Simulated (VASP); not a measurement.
# GaIr (Pm-3m) in VASP: a series of runs

Runs on GaIr. Level: PBEsol. Tasks: single point.

All numbers are computed with VASP 6.6.1; they aren't measurements. Logs are shortened: lines on timing, memory, paths and dates and some standing lists are left out, and cuts for length are marked.

## (1) The cell of the first run

It takes space group Pm-3m (No. 221, cubic). Conventional cell: a = 2.554 Å, b = 2.554 Å, c = 2.554 Å, α = 90.00°, β = 90.00°, γ = 90.00°. Within 2.9 Å of Ga (site symmetry m-3m) lie 8 Ir at 2.21 Å and 6 Ga at 2.55 Å. Ir (site symmetry m-3m) has 8 Ga at 2.21 Å and 6 Ir at 2.55 Å within 2.9 Å.

## (2) Single point, PBEsol (8.33 Å³/atom)

Contents of INCAR:

```
SYSTEM = GaIr
  ALGO = Normal
  EDIFF = 1E-6
  ENCUT = 520
  GGA = PS
  ISIF = 2
  ISMEAR = -1
  LASPH = .TRUE.
  LCHARG = .FALSE.
  LREAL = .FALSE.
  LWAVE = .FALSE.
  NBANDS = 18
  NELM = 100
  PREC = Accurate
  SIGMA = 0.05
```

Contents of KPOINTS:

```
k-points
0
G
  12 12 12
  0 0 0
```

Contents of POSCAR:

```
GaIr
1.0
    2.5543364004      0.0000000000      0.0000000000
    0.0000000000      2.5543364004      0.0000000000
    0.0000000000      0.0000000000      2.5543364004
Ga Ir
1 1
Direct
    0.0000000000      0.0000000000      0.0000000000
    0.5000000000      0.5000000000      0.5000000000
```

Potentials or basis: VASP PAW PBE potentials, release 64 (Ga_d, Ir).

On the command line:

```sh
cat potpaw_PBE.64/Ga_d/POTCAR potpaw_PBE.64/Ir/POTCAR > POTCAR
mpirun -np 1 vasp_std > vasp.out
```

OUTCAR:

```text
SYSTEM = GaIr
   EDIFF = 1E-6
   ENCUT = 520
   GGA = PS
   ISIF = 2
   ISMEAR = -1
   LASPH = .TRUE.
   LREAL = .FALSE.
   NELM = 100
   PREC = Accurate

 ion  position               nearest neighbor table
   1  0.000  0.000  0.000-   2 2.21   2 2.21   2 2.21   2 2.21   2 2.21   2 2.21   2 2.21   2 2.21

   2  0.500  0.500  0.500-   1 2.21   1 2.21   1 2.21   1 2.21   1 2.21   1 2.21   1 2.21   1 2.21

  LATTYP: Found a simple cubic cell.
 ALAT       =     2.5543364004

  Lattice vectors:

 A1 = (   2.5543364004,   0.0000000000,   0.0000000000)
 A2 = (   0.0000000000,   2.5543364004,   0.0000000000)
 A3 = (   0.0000000000,   0.0000000000,   2.5543364004)

Analysis of symmetry for initial positions (statically):
=====================================================================
 Subroutine PRICEL returns:
 Original cell was already a primitive cell.

 Routine SETGRP: Setting up the symmetry group for a
 simple cubic supercell.

 Subroutine GETGRP returns: Found 48 space group operations
 (whereof 48 operations were pure point group operations)
 out of a pool of 48 trial point group operations.

The static configuration has the point symmetry O_h .

Analysis of symmetry for dynamics (positions and initial velocities):
=====================================================================
 Subroutine PRICEL returns:
 Original cell was already a primitive cell.

 Routine SETGRP: Setting up the symmetry group for a
 simple cubic supercell.

 Subroutine GETGRP returns: Found 48 space group operations
 (whereof 48 operations were pure point group operations)
 out of a pool of 48 trial point group operations.

The dynamic configuration has the point symmetry O_h .

 Subroutine INISYM returns: Found 48 space group operations
 (whereof 48 operations are pure point group operations),
 and found     1 'primitive' translations

----------------------------------------------------------------------------------------

                                     Primitive cell

  volume of cell :      16.6661

  direct lattice vectors                    reciprocal lattice vectors
     2.554336400  0.000000000  0.000000000     0.391491113  0.000000000  0.000000000
     0.000000000  2.554336400  0.000000000     0.000000000  0.391491113  0.000000000
     0.000000000  0.000000000  2.554336400     0.000000000  0.000000000  0.391491113

  length of vectors
     2.554336400  2.554336400  2.554336400     0.391491113  0.391491113  0.391491113

[... 79 lines left out ...]
   NELM   =    100;   NELMIN=  2; NELMDL= -5     # of ELM steps
   EDIFF  = 0.1E-05   stopping-criterion for ELM
   LREAL  =      F    real-space projection
   EDIFFG = 0.1E-04   stopping-criterion for IOM
   NSW    =      0    number of steps for IOM
   IBRION =     -1    ionic relax: 0-MD 1-quasi-New 2-CG
   NFREE  =      0    steps in history (QN), initial steepest desc. (CG)
   ISIF   =      2    stress and relaxation
   ISYM   =      2    0-nonsym 1-usesym 2-fastsym
   POTIM  = 0.5000    time-step for ionic-motion
   TEBEG  =    0.0;   TEEND  =   0.0 temperature during run
   PSTRESS=    0.0 pullay stress
   NELECT =      22.0000    total number of electrons
   NUPDOWN=      -1.0000    fix difference up-down
   EMIN   =  10.00;   EMAX   =-10.00  energy-range for DOS
   EFERMI =   0.00;   METHOD = LEGACY
   ISMEAR =    -1;   SIGMA  =   0.05  broadening in eV -4-tet -1-fermi 0-gaus
   EFERMI_NEDOS =   21; number of points for ismear=-14 and -15
   IALGO  =     38    algorithm
   IMIX   =      4    mixing-type and parameters
     AMIX     =   0.40;   BMIX     =  1.00
     AMIX_MAG =   1.60;   BMIX_MAG =  1.00
  volume/ion in A,a.u.               =       8.33        56.23
  Fermi-wavevector in a.u.,A,eV,Ry     =   1.795854  3.393672 43.880023  3.225091
  Thomas-Fermi vector in A             =   2.857521
   LORBIT       =      0    0 simple, 1 ext, 2 COOP (PROOUT), +10 PAW based schemes
   GGA     = PS    functional components
   LHFCALC =     F    Hartree Fock is set to
   AEXX    =    0.0000 exact exchange contribution
   IVDW    =     0    specifies the selected vdW correction
   LEPSILON=     F    determine dielectric tensor
   LRPA    =     F    only Hartree local field effects (RPA)
 non-spin polarized calculation
  energy-cutoff  :      520.00
  volume of cell :       16.67
 maximum number of plane-waves:       468
 NGX is ok and might be reduce to    20
   NGX =  9   NGY =  9   NGZ =  9

 number of electron      22.0000012 magnetization

 Free energy of the ion-electron system (eV)
  ---------------------------------------------------
  ext. energy  EPLUGINS =         0.00000000
  ---------------------------------------------------
  free energy    TOTEN  =        -5.15612342 eV

  energy without entropy =       -5.15251085  energy(sigma->0) =       -5.15431713

 E-fermi :  20.3080     XC(G=0): -16.7742

 val. band max:       20.3010131096   @ k =   0.5000   0.5000   0.3333
 cond. band min:      20.3685316714   @ k =   0.3333   0.0833   0.0000
 fundamental gap:      0.0675185618
 Fermi energy:        20.3079809072

 k-point     1 :       0.0000    0.0000    0.0000
  band No.  band energies     occupation
      1       0.2104      2.00000
      2       0.5866      2.00000
      3       0.5866      2.00000
      4       1.9006      2.00000
      5       1.9006      2.00000
      6       1.9006      2.00000
[... 481 lines left out ...]
      5       2.2161      2.00000
      6       6.3377      2.00000
[... 10 lines left out ...]
     17      36.7945      0.00000
     18      41.5762      0.00000

 [... further k-points ...]

------------------------ aborting loop because EDIFF is reached ----------------------------------------

  FORCE on cell =-STRESS in cart. coord.  units (eV):
  Direction    XX          YY          ZZ          XY          YZ          ZX
  --------------------------------------------------------------------------------------
  -------------------------------------------------------------------------------------
  Total       43.6713543     43.6713543     43.6713543     -0.0000000      0.0000000     -0.0000000
  in kB     4198.2951321   4198.2951321   4198.2951321     -0.0000000      0.0000000     -0.0000000
  external PRESSURE =    4198.2951321 kB  Pullay stress =       0.0000000 kB

 VOLUME and BASIS-vectors are now :
 -----------------------------------------------------------------------------
  energy-cutoff  :      520.00
  volume of cell :       16.67
      direct lattice vectors                 reciprocal lattice vectors
     2.554336400  0.000000000  0.000000000     0.391491113  0.000000000  0.000000000
     0.000000000  2.554336400  0.000000000     0.000000000  0.391491113  0.000000000
     0.000000000  0.000000000  2.554336400     0.000000000  0.000000000  0.391491113

 POSITION                                       TOTAL-FORCE (eV/Angst)
 -----------------------------------------------------------------------------------
      0.00000      0.00000      0.00000         0.000000      0.000000      0.000000
      1.27717      1.27717      1.27717         0.000000      0.000000      0.000000
 -----------------------------------------------------------------------------------
    total drift:                                0.000000      0.000000      0.000000

  FREE ENERGIE OF THE ION-ELECTRON SYSTEM (eV)
  ---------------------------------------------------
  free  energy   TOTEN  =        -5.1561234210 eV

  energy  without entropy=       -5.1525108485  energy(sigma->0) =       -5.15431713
```

OSZICAR:

```text
N       E                     dE             d eps       ncg     rms          rms(c)
DAV:   1     0.131466928276E+03    0.13147E+03   -0.11105E+04  3596   0.241E+03
DAV:   2     0.204070890662E+00   -0.13126E+03   -0.12626E+03  3064   0.368E+02
DAV:   3    -0.593177636534E+01   -0.61358E+01   -0.60985E+01  3372   0.788E+01
DAV:   4    -0.600147981030E+01   -0.69703E-01   -0.69663E-01  3570   0.802E+00
DAV:   5    -0.600291892199E+01   -0.14391E-02   -0.14390E-02  3816   0.106E+00    0.477E+01
DAV:   6    -0.546404533767E+01    0.53887E+00   -0.76397E-02  4256   0.536E+00    0.272E+01
DAV:   7    -0.515773773265E+01    0.30631E+00   -0.79600E-02  3692   0.754E+00    0.149E+00
DAV:   8    -0.515601693300E+01    0.17208E-02   -0.10689E-02  3820   0.175E+00    0.206E-01
DAV:   9    -0.515608475832E+01   -0.67825E-04   -0.50610E-04  3884   0.319E-01    0.492E-02
DAV:  10    -0.515612570115E+01   -0.40943E-04   -0.39825E-05  3538   0.672E-02    0.553E-02
DAV:  11    -0.515612338004E+01    0.23211E-05   -0.15585E-06  3254   0.267E-02    0.312E-03
DAV:  12    -0.515612342103E+01   -0.40990E-07   -0.16465E-07  1876   0.559E-03
   1 F= -.51561234E+01 E0= -.51543171E+01  d E =-.361257E-02
```

stdout:

```text
POSCAR found type information on POSCAR GaIr
 POSCAR found :  2 types and       2 ions
 scaLAPACK will be used
 -----------------------------------------------------------------------------
|                                                                             |
|                                                                             |
|     You enforced a specific xc type in the INCAR file but a different       |
|     I HOPE YOU KNOW WHAT YOU ARE DOING!                                     |
|                                                                             |
 -----------------------------------------------------------------------------

 LDA part: xc-table for (Slater+PW92), standard interpolation
 POSCAR, INCAR and KPOINTS ok, starting setup
 FFT: planning ... GRIDC
 FFT: planning ... GRID_SOFT
 FFT: planning ... GRID
 WAVECAR not read
 entering main loop
```

Wall time 8.3 s (1 thread of Intel Xeon 6975P-C (Granite Rapids), shared host); peak memory 0.14 GiB.

What came out:

```yaml
Free_energy: -5.1561 eV
Pressure: 419.8 GPa
Band_gap_on_the_k_mesh: zero (bands 11 and 12 overlap by 1.17 eV)
```

Levels at points of the mesh, in eV from the Fermi level:
```
           k point  band 7  band 8  band 9  band 10  band 11  band 12  band 13  band 14  band 15  band 16
(0.00, 0.00, 0.00)  -10.27  -10.27   -2.88    -2.88    -2.88     3.78     3.78     3.78    15.78    15.78
(0.50, 0.00, 0.00)  -11.83  -10.58   -7.82    -7.82    -3.10     0.64     7.56    13.84    14.18    14.18
(0.50, 0.50, 0.00)   -9.08   -6.64   -6.64    -5.20    -5.20    -0.31     6.07     8.13     9.93    12.84
(0.50, 0.50, 0.50)  -13.42  -13.42   -1.81    -0.01    -0.01     4.30     4.30     4.30    11.33    11.33
```

Caveat: the cell stands under pressure; the PAW data sets were made with another functional, which shifts forces and pressure a little; spin-orbit coupling is left out, which moves the levels of the heavy elements.

## (3) Single point, PBEsol (8.33 Å³/atom)

Contents of INCAR:

```
ALGO = Normal
EDIFF = 1E-6
ENCUT = 520
GGA = PS
ISIF = 2
ISMEAR = -1
LASPH = T
LCHARG = T
LELF = T
LREAL = F
LVHAR = T
LWAVE = F
NBANDS = 18
NELM = 60
PREC = Accurate
SIGMA = 0.05
```

Contents of KPOINTS:

```
k-points
0
Gamma
  12 12 12
```

POSCAR is that of step 2.

Potentials or basis: VASP PAW PBE potentials, release 64 (Ga_d, Ir).

On the command line:

```sh
cat potpaw_PBE.64/Ga_d/POTCAR potpaw_PBE.64/Ir/POTCAR > POTCAR
mpirun -np 1 vasp_std > vasp.out
```

It took 8.6 s on 1 thread of Intel Xeon 6975P-C (Granite Rapids), shared host; peak memory 0.14 GiB.

Results (log left out):

```yaml
Free_energy: -5.1561 eV
Pressure: 419.8 GPa
Band_gap_on_the_k_mesh: zero (bands 11 and 12 overlap by 1.17 eV)
```

Levels at points of the mesh, in eV from the Fermi level:
```
           k point  band 7  band 8  band 9  band 10  band 11  band 12  band 13  band 14  band 15  band 16
(0.00, 0.00, 0.00)  -10.27  -10.27   -2.88    -2.88    -2.88     3.78     3.78     3.78    15.78    15.78
(0.50, 0.00, 0.00)  -11.83  -10.58   -7.82    -7.82    -3.10     0.64     7.56    13.84    14.18    14.18
(0.50, 0.50, 0.00)   -9.08   -6.64   -6.64    -5.20    -5.20    -0.31     6.07     8.13     9.93    12.84
(0.50, 0.50, 0.50)  -13.42  -13.42   -1.81    -0.01    -0.01     4.30     4.30     4.30    11.33    11.33
```

Caveat: the cell stands under pressure; the PAW data sets were made with another functional, which shifts forces and pressure a little; spin-orbit coupling is left out, which moves the levels of the heavy elements.

[end of part 1 of 2]

The gap in the log of VASP goes by the Fermi energy; the results here count the filled bands.